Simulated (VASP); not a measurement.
# Relaxed cell of CsO2: a test of cutoff and mesh

How far does the relaxed cell of CsO2 depend on cutoff and k mesh? The starting structure is a measured crystal structure from the Crystallography Open Database. The first relaxation on each setting starts from this cell expanded by 3 % in volume.

Method: Kohn-Sham DFT with plane waves and PAW; PBEsol, in VASP 6.6.1.

## Step 1: The starting structure

The structure is tetragonal, space group I4/mmm (No. 139). Conventional cell: a = 4.477 Å, b = 4.477 Å, c = 7.350 Å, α = 90.00°, β = 90.00°, γ = 90.00°. Cs has 10 O at 3.08 to 3.22 Å nearest. O has 1 O at 1.19 Å and 5 Cs at 3.08 to 3.22 Å nearest. Farther neighbours and most contacts between anions are not listed.

## Step 2: Reference relaxation

This run starts from the cell of an earlier relaxation, which isn't shown; the restart sets up the plane waves anew.

Contents of INCAR:

```
SYSTEM = CsO2
PREC = Accurate
ENCUT = 520
EDIFF = 1E-06
NELM = 100
ISMEAR = 1
SIGMA = 0.15
LREAL = .FALSE.
ALGO = Normal
GGA = PS
NBANDS = 16
LORBIT = 11
LWAVE = .FALSE.
LCHARG = .FALSE.
KPAR = 4
IBRION = 2
NSW = 50
ISIF = 3
EDIFFG = -0.006
```

Contents of POSCAR:

```
CsO2
1.0
   -2.1620814913      2.1620814913      3.5658120031
    2.1620814913     -2.1620814913      3.5658120031
    2.1620814913      2.1620814913     -3.5658120031
Cs O
1 2
Direct
    0.0000000000      0.0000000000      0.0000000000
    0.5937888423      0.5937888423      0.0000000000
    0.4062111577      0.4062111577      0.0000000000
```

Contents of KPOINTS:

```
Automatic mesh
0
Gamma
12 12 12
0 0 0
```

Potentials, in the order of the species: Cs_sv and O (PBE family, release 64).

Launch:

```bash
> mpirun -np 4 vasp_std
```

What it wrote:

```text
[banner, memory and clock lines left out]
running    4 mpi-ranks, on    1 nodes
 distrk:  each k-point on    1 cores,    4 groups
 distr:  one band on    1 cores,    1 groups

 POSCAR found type information on POSCAR CsO
 POSCAR found :  2 types and       3 ions
|                                                                             |
|               ----> ADVICE to this user running VASP <----                  |
|                                                                             |
|     You enforced a specific xc type in the INCAR file but a different       |
|     [... a line on the potential file left out ...]
|     I HOPE YOU KNOW WHAT YOU ARE DOING!                                     |
|                                                                             |

 LDA part: xc-table for (Slater+PW92), standard interpolation
 POSCAR, INCAR and KPOINTS ok, starting setup
 FFT: planning ... GRIDC
 FFT: planning ... GRID_SOFT
 FFT: planning ... GRID
 WAVECAR not read
 entering main loop
       N       E                     dE             d eps       ncg     rms          rms(c)
DAV:   1     0.126430833985E+03    0.12643E+03   -0.10382E+04  5216   0.115E+03
DAV:   2    -0.726570074840E+01   -0.13370E+03   -0.13068E+03  7008   0.234E+02
DAV:   3    -0.146809554384E+02   -0.74153E+01   -0.73476E+01  6744   0.624E+01
DAV:   4    -0.147257349468E+02   -0.44780E-01   -0.44726E-01  6400   0.532E+00
DAV:   5    -0.147260453536E+02   -0.31041E-03   -0.31039E-03  6688   0.422E-01    0.614E+00
DAV:   6    -0.139160004531E+02    0.81004E+00   -0.19038E+00  6696   0.116E+01    0.272E+00
DAV:   7    -0.138338307894E+02    0.82170E-01   -0.39859E-01  7240   0.495E+00    0.124E+00
DAV:   8    -0.138301972475E+02    0.36335E-02   -0.74023E-02  6648   0.225E+00    0.276E-01
DAV:   9    -0.138311674244E+02   -0.97018E-03   -0.36775E-02  7208   0.127E+00    0.282E-01
DAV:  10    -0.138300727210E+02    0.10947E-02   -0.11724E-02  6800   0.742E-01    0.432E-02
DAV:  11    -0.138301474533E+02   -0.74732E-04   -0.61392E-04  6504   0.179E-01    0.184E-02
DAV:  12    -0.138301629997E+02   -0.15546E-04   -0.52385E-05  6872   0.446E-02    0.151E-02
DAV:  13    -0.138301602598E+02    0.27399E-05   -0.29393E-05  7000   0.391E-02    0.205E-03
DAV:  14    -0.138301604032E+02   -0.14347E-06   -0.27934E-06  6704   0.117E-02
   1 F= -.13830160E+02 E0= -.13823334E+02  d E =-.138302E+02
[...]
2 F= -.13830132E+02 E0= -.13823286E+02  d E =0.286413E-04
[...]
3 F= -.13830164E+02 E0= -.13823331E+02  d E =-.316027E-05
 curvature:  -0.13 expect dE=-0.651E-06 dE for cont linesearch -0.977E-07
 ZBRENT: interpolating
 opt :   0.2173  next Energy=   -13.830164 (dE=-0.324E-05)
 bond charge predicted
       N       E                     dE             d eps       ncg     rms          rms(c)
DAV:   1    -0.138301635773E+02    0.17754E-06   -0.62252E-06  5904   0.199E-02    0.129E-03
DAV:   2    -0.138301635597E+02    0.17555E-07   -0.10813E-07  2872   0.280E-03
   4 F= -.13830164E+02 E0= -.13823332E+02  d E =-.315651E-05
 curvature:  -0.11 expect dE=-0.352E-06 dE for cont linesearch -0.194E-10
 trial: gam= 0.11562 g(F)=  0.190E-05 g(S)=  0.134E-05 ort = 0.700E-07 (trialstep = 0.843E+00)
 search vector abs. value=  0.362E-05
 reached required accuracy - stopping structural energy minimisation
```

Wall time 85 s (4 MPI ranks of AMD EPYC 7R43, shared host); peak memory 1.2 GiB; 5.6 min of CPU time.

The logs omit lines about the potential files and the build; timing stands in the text.

Parts of OUTCAR (step 2):

```text
ion  position               nearest neighbor table
   1  0.000  0.000  0.000-
   2  0.594  0.594  0.000-   3 1.34
   3  0.406  0.406  0.000-   2 1.34

  LATTYP: Found a body centered tetragonal cell.
 ALAT       =     4.3241629826
 C/A-ratio  =     1.6492495854

 Subroutine GETGRP returns: Found 16 space group operations
 (whereof 16 operations were pure point group operations)

The static configuration has the point symmetry D_4h.

 Found    163 irreducible k-points:

   k-points           NKPTS =    163   k-points in BZ     NKDIM =    163   number of bands    NBANDS=     16

   dimension x,y,z NGX =    36 NGY =   36 NGZ =   36
   dimension x,y,z NGXF=    72 NGYF=   72 NGZF=   72

   ENCUT  =  520.0 eV  38.22 Ry    6.18 a.u.   8.73  8.73  8.73*2*pi/ulx,y,z

   NELECT =      21.0000    total number of electrons

 k-points in reciprocal lattice and weights: Automatic mesh
   0.00000000  0.00000000  0.00000000       0.001
   0.08333333  0.00000000  0.00000000       0.005
   0.16666667  0.00000000 -0.00000000       0.005
   0.25000000  0.00000000 -0.00000000       0.005
   0.33333333  0.00000000 -0.00000000       0.005
   0.41666667  0.00000000 -0.00000000       0.005
   0.50000000  0.00000000 -0.00000000       0.002
   0.08333333  0.08333333  0.00000000       0.005
   0.16666667  0.08333333 -0.00000000       0.009
[...]
-0.41666667 -0.41666667  0.41666667       0.001
   0.50000000  0.50000000  0.50000000       0.001

 average (electrostatic) potential at core
       1 -49.0065       2 -75.5006       3 -75.5006

 E-fermi :   0.7554

 k-point     1 :       0.0000    0.0000    0.0000
  band No.  band energies     occupation
    ...
      7      -5.7922      2.00000
      8      -3.9422      2.00000
      9      -3.9422      2.00000
     10       0.3481      2.00084
     11       0.3481      2.00084
     12       4.9468      0.00000
     13       6.0214      0.00000
     14       8.0526      0.00000
     15       8.2853      0.00000
     16       8.4656      0.00000

 k-point     2 :       0.0833    0.0000    0.0000
  band No.  band energies     occupation
    ...
      7      -5.5911      2.00000
      8      -3.9921      2.00000
      9      -3.9820      2.00000
     10       0.3654      2.00146
     11       0.3722      2.00180
     12       5.0804      0.00000
     13       6.0936      0.00000
     14       7.6386      0.00000
     15       8.2693      0.00000
     16       8.4780      0.00000

 k-point     3 :       0.1667    0.0000   -0.0000
  band No.  band energies     occupation
    ...
      7      -5.2784      2.00000
      8      -4.1233      2.00000
      9      -4.0921      2.00000
     10       0.4165      2.00632
     11       0.4387      2.01097
     12       5.3931      0.00000
     13       6.3256      0.00000
     14       7.1945      0.00000
     15       7.9936      0.00000
     16       8.4974      0.00000

  Total       -0.0043901     -0.0043901      0.0066717      0.0000000      0.0000000      0.0000000
  in kB       -0.1054909     -0.1054909      0.1603155      0.0000000      0.0000000      0.0000000
  external PRESSURE =      -0.0168888 kB  Pullay stress =       0.0000000 kB

  energy-cutoff  :      520.00
  volume of cell :       66.68
      direct lattice vectors                 reciprocal lattice vectors
    -2.161998682  2.161998682  3.566164133     0.000000000  0.231267486  0.140206671
     2.161998682 -2.161998682  3.566164133     0.231267486  0.000000000  0.140206671
     2.161998682  2.161998682 -3.566164133     0.231267486  0.231267486  0.000000000

 POSITION                                       TOTAL-FORCE (eV/Angst)
 -----------------------------------------------------------------------------------
      0.00000      0.00000     -0.00000         0.000000      0.000000      0.000000
      0.00000      0.00000      4.23521         0.000000      0.000000     -0.004440
      0.00000      0.00000      2.89712        -0.000000     -0.000000      0.004440
 -----------------------------------------------------------------------------------
    total drift:                               -0.000000      0.000000     -0.000000

  FREE ENERGIE OF THE ION-ELECTRON SYSTEM (eV)
  ---------------------------------------------------
  free  energy   TOTEN  =       -13.8301635597 eV

  energy  without entropy=      -13.8096693957  energy(sigma->0) =      -13.82333217

 reached required accuracy - stopping structural energy minimisation

 total charge
# of ion       s       p       d       tot
------------------------------------------
    1        1.841   4.702   0.043   6.586
    2        1.586   3.297   0.000   4.883
    3        1.586   3.297   0.000   4.883
--------------------------------------------------
tot          5.014  11.295   0.043  16.352

[... 3 further parts left out ...]
```

This run has no spin polarisation. Its electron count is odd, so without a moment it is a metal by construction. The run has no spin, yet a partly filled p shell of the light anion may carry a moment. The PAW data sets were made with PBE, which is usual practice but a small mismatch for other functionals. The run keeps the 16 symmetry operations of its start, so it cannot find a distortion of lower symmetry.

The reference relaxation ends at 22.225 Å³ an atom.

## Step 3: Relaxation with a cutoff of 400 eV

Against step 2 the input has ENCUT = 400. This run starts from the cell of an earlier relaxation, which isn't shown; the restart sets up the plane waves anew.

Edit INCAR of step 2 so:

```diff
@@ -2,3 +2,3 @@
 PREC = Accurate
-ENCUT = 520
+ENCUT = 400
 EDIFF = 1E-06
```

Contents of POSCAR:

```
CsO2
1.0
   -2.1300074370      2.1300074370      3.5438064607
    2.1300074370     -2.1300074370      3.5438064607
    2.1300074370      2.1300074370     -3.5438064607
Cs O
1 2
Direct
    0.0000000000      0.0000000000      0.0000000000
    0.5943501997      0.5943501997      0.0000000000
    0.4056498003      0.4056498003      0.0000000000
```

KPOINTS is that of step 2.

Launch:

```bash
> mpirun -np 4 vasp_std
```

What it wrote:

```text
[banner, memory and clock lines left out]
running    4 mpi-ranks, on    1 nodes
[...]
[... a notice as in an earlier step ...]

 LDA part: xc-table for (Slater+PW92), standard interpolation
 POSCAR, INCAR and KPOINTS ok, starting setup
[...]
entering main loop
       N       E                     dE             d eps       ncg     rms          rms(c)
DAV:   1     0.110282926710E+03    0.11028E+03   -0.91022E+03  5224   0.946E+02
DAV:   2    -0.862410554086E+01   -0.11891E+03   -0.11665E+03  6928   0.216E+02
DAV:   3    -0.146584763365E+02   -0.60344E+01   -0.59762E+01  6768   0.557E+01
DAV:   4    -0.146912285376E+02   -0.32752E-01   -0.32727E-01  6336   0.449E+00
[...]
DAV:  12    -0.138345660999E+02   -0.10750E-04   -0.50118E-05  6136   0.460E-02    0.858E-03
DAV:  13    -0.138345689023E+02   -0.28024E-05   -0.14734E-05  6840   0.276E-02    0.148E-03
DAV:  14    -0.138345690656E+02   -0.16334E-06   -0.11537E-06  5256   0.780E-03
   1 F= -.13834569E+02 E0= -.13827904E+02  d E =-.138346E+02
[... from here on, the cycles between the ionic steps are left out ...]
   2 F= -.13856287E+02 E0= -.13849823E+02  d E =-.217181E-01
   3 F= -.13856329E+02 E0= -.13849857E+02  d E =-.217603E-01
   4 F= -.13824142E+02 E0= -.13817388E+02  d E =0.321869E-01
   5 F= -.13859329E+02 E0= -.13852789E+02  d E =-.299967E-02
[...]
reached required accuracy - stopping structural energy minimisation
```

Elapsed: 2 min, on 4 MPI ranks; peak memory 0.86 GiB.

Parts of OUTCAR (step 3):

```text
  Total       -0.0102681     -0.0102681     -0.0089325      0.0000000      0.0000000      0.0000000
  in kB       -0.2686888     -0.2686888     -0.2337383      0.0000000      0.0000000      0.0000000
  external PRESSURE =      -0.2570386 kB  Pullay stress =       0.0000000 kB

 POSITION                                       TOTAL-FORCE (eV/Angst)
 -----------------------------------------------------------------------------------
      0.00000      0.00000      0.00000         0.000000      0.000000      0.000000
      0.00000      0.00000      4.17857         0.000000      0.000000     -0.003331
      0.00000      0.00000      2.84212        -0.000000     -0.000000      0.003331
 -----------------------------------------------------------------------------------
    total drift:                               -0.000000      0.000000     -0.000000

  FREE ENERGIE OF THE ION-ELECTRON SYSTEM (eV)
  ---------------------------------------------------
  free  energy   TOTEN  =       -13.8593290154 eV

  energy  without entropy=      -13.8397100502  energy(sigma->0) =      -13.85278936

[... 2 parts as in an earlier step ...]

[... 2 further parts left out ...]
[key lines of the parts left out:]
E-fermi :   1.0526
```

With a cutoff of 400 eV the cell ends at 20.409 Å³ an atom, -8.17 % from the reference, and since the restart alone still moved it by -4.8 % it may not have settled.

## Step 4: Relaxation with a 6×6×6 mesh

Against step 2 the input has a 6×6×6 mesh. This run starts from the cell of an earlier relaxation, which isn't shown; the restart sets up the plane waves anew.

Edit INCAR of step 3 so:

```diff
@@ -2,3 +2,3 @@
 PREC = Accurate
-ENCUT = 400
+ENCUT = 520
 EDIFF = 1E-06
```

Contents of POSCAR:

```
CsO2
1.0
   -2.1620135177      2.1620135177      3.5654121451
    2.1620135177     -2.1620135177      3.5654121451
    2.1620135177      2.1620135177     -3.5654121451
Cs O
1 2
Direct
    0.0000000000      0.0000000000      0.0000000000
    0.5937981078      0.5937981078      0.0000000000
    0.4062018922      0.4062018922      0.0000000000
```

Contents of KPOINTS:

```
Automatic mesh
0
Gamma
6 6 6
0 0 0
```

Launch:

```bash
> mpirun -np 4 vasp_std
```

What it wrote:

```text
[... set-up lines as in an earlier step ...]
 entering main loop
       N       E                     dE             d eps       ncg     rms          rms(c)
DAV:   1     0.127613750418E+03    0.12761E+03   -0.10379E+04   960   0.116E+03
DAV:   2    -0.723656552667E+01   -0.13485E+03   -0.13178E+03  1288   0.235E+02
DAV:   3    -0.146830874274E+02   -0.74465E+01   -0.73759E+01  1304   0.630E+01
DAV:   4    -0.147257408798E+02   -0.42653E-01   -0.42626E-01  1064   0.520E+00
[...]
DAV:  12    -0.138305358893E+02   -0.15719E-04   -0.54344E-05  1232   0.452E-02    0.162E-02
DAV:  13    -0.138305325003E+02    0.33890E-05   -0.33931E-05  1280   0.419E-02    0.195E-03
DAV:  14    -0.138305326656E+02   -0.16533E-06   -0.28916E-06  1208   0.118E-02
   1 F= -.13830533E+02 E0= -.13823737E+02  d E =-.138305E+02
[...]
2 F= -.13830504E+02 E0= -.13823690E+02  d E =0.287845E-04
[...]
3 F= -.13830536E+02 E0= -.13823734E+02  d E =-.322487E-05
[...]
4 F= -.13830536E+02 E0= -.13823736E+02  d E =-.322281E-05
[...]
reached required accuracy - stopping structural energy minimisation
```

Elapsed: 28 s, on 4 MPI ranks; peak memory 0.79 GiB.

(Continued in part 2 of 2.)

[Lines on the potential files, build, host, timing and source positions are cut from VASP's logs without a mark.]

[Logs are printed without paths, hosts, clocks, repeated set-up lines and the standing remarks that a program may print on its own settings, such as how far it seeks lower states.]

[Hosts, paths, dates, database ids (printed as entryN), source tags and the programs' standing remarks are cut or masked in the printed files.]
